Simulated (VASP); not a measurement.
Set up this calculation in VASP 6.6.1, as the native input.

* Task: single point
* Functional: PBEsol
* Potentials or basis: VASP PAW PBE potentials, release 64 (Ni, Pt)
* Cutoff: 520 eV
* k mesh: 6 × 6 × 6
* Occupations: fermi-dirac, width 0.15 eV
* Spin: collinear spin, ferromagnetic start
* Starting moments: [0.95, 0.35, 0.35, 0.35] μB
* Fixed moment: 1.8 μB
* Dipole correction: no
* Further INCAR settings: ALGO = Normal; EDIFF = 1e-06; NBANDS = 32

The structure of NiPt3 lies in POSCAR:

```
NiPt3
1.0
    3.8550400000      0.0000000000      0.0000000000
    0.0000000000      3.8550400000      0.0000000000
    0.0000000000      0.0000000000      3.8550400000
Ni Pt
1 3
Direct
    0.0000000000      0.0000000000      0.0000000000
    0.0000000000      0.5000000000      0.5000000000
    0.5000000000      0.0000000000      0.5000000000
    0.5000000000      0.5000000000      0.0000000000
```

These files were run (other wordings do the same):

INCAR

```
PREC = Accurate
ENCUT = 520
EDIFF = 1E-6
ISMEAR = -1
SIGMA = 0.15
LREAL = F
LASPH = T
NELM = 150
ALGO = Normal
ISIF = 2
LWAVE = F
LCHARG = F
ISPIN = 2
MAGMOM = 0.95 0.35 0.35 0.35
LORBIT = 11
NUPDOWN = 1.8
LMAXMIX = 4
GGA = PS
NBANDS = 32
```

KPOINTS

```
regular mesh
0
Gamma
  6 6 6
```

Potentials or basis: VASP PAW PBE potentials, release 64 (Ni, Pt).

The run is started by

```bash
$ cat potpaw_PBE.64/Ni/POTCAR potpaw_PBE.64/Pt/POTCAR > POTCAR
$ mpirun -np 1 vasp_std > vasp.out
```

Results of the run:

```
Pressure                                              : -4.8 GPa
Net moment                                            : 1.80 μB per cell
Site moments                                          : Ni +0.84; Pt +0.32 μB
Valence electrons inside the program's atomic spheres : Ni 9.11; Pt 9.32
```

Caveat: the PAW data sets were made with another functional, which shifts forces and pressure a little; the total moment is fixed, so each spin has its own Fermi level.

It took 62 s on 1 thread of AMD EPYC 9R14 (Zen 4), with other jobs on the host, peak memory 0.19 GiB.
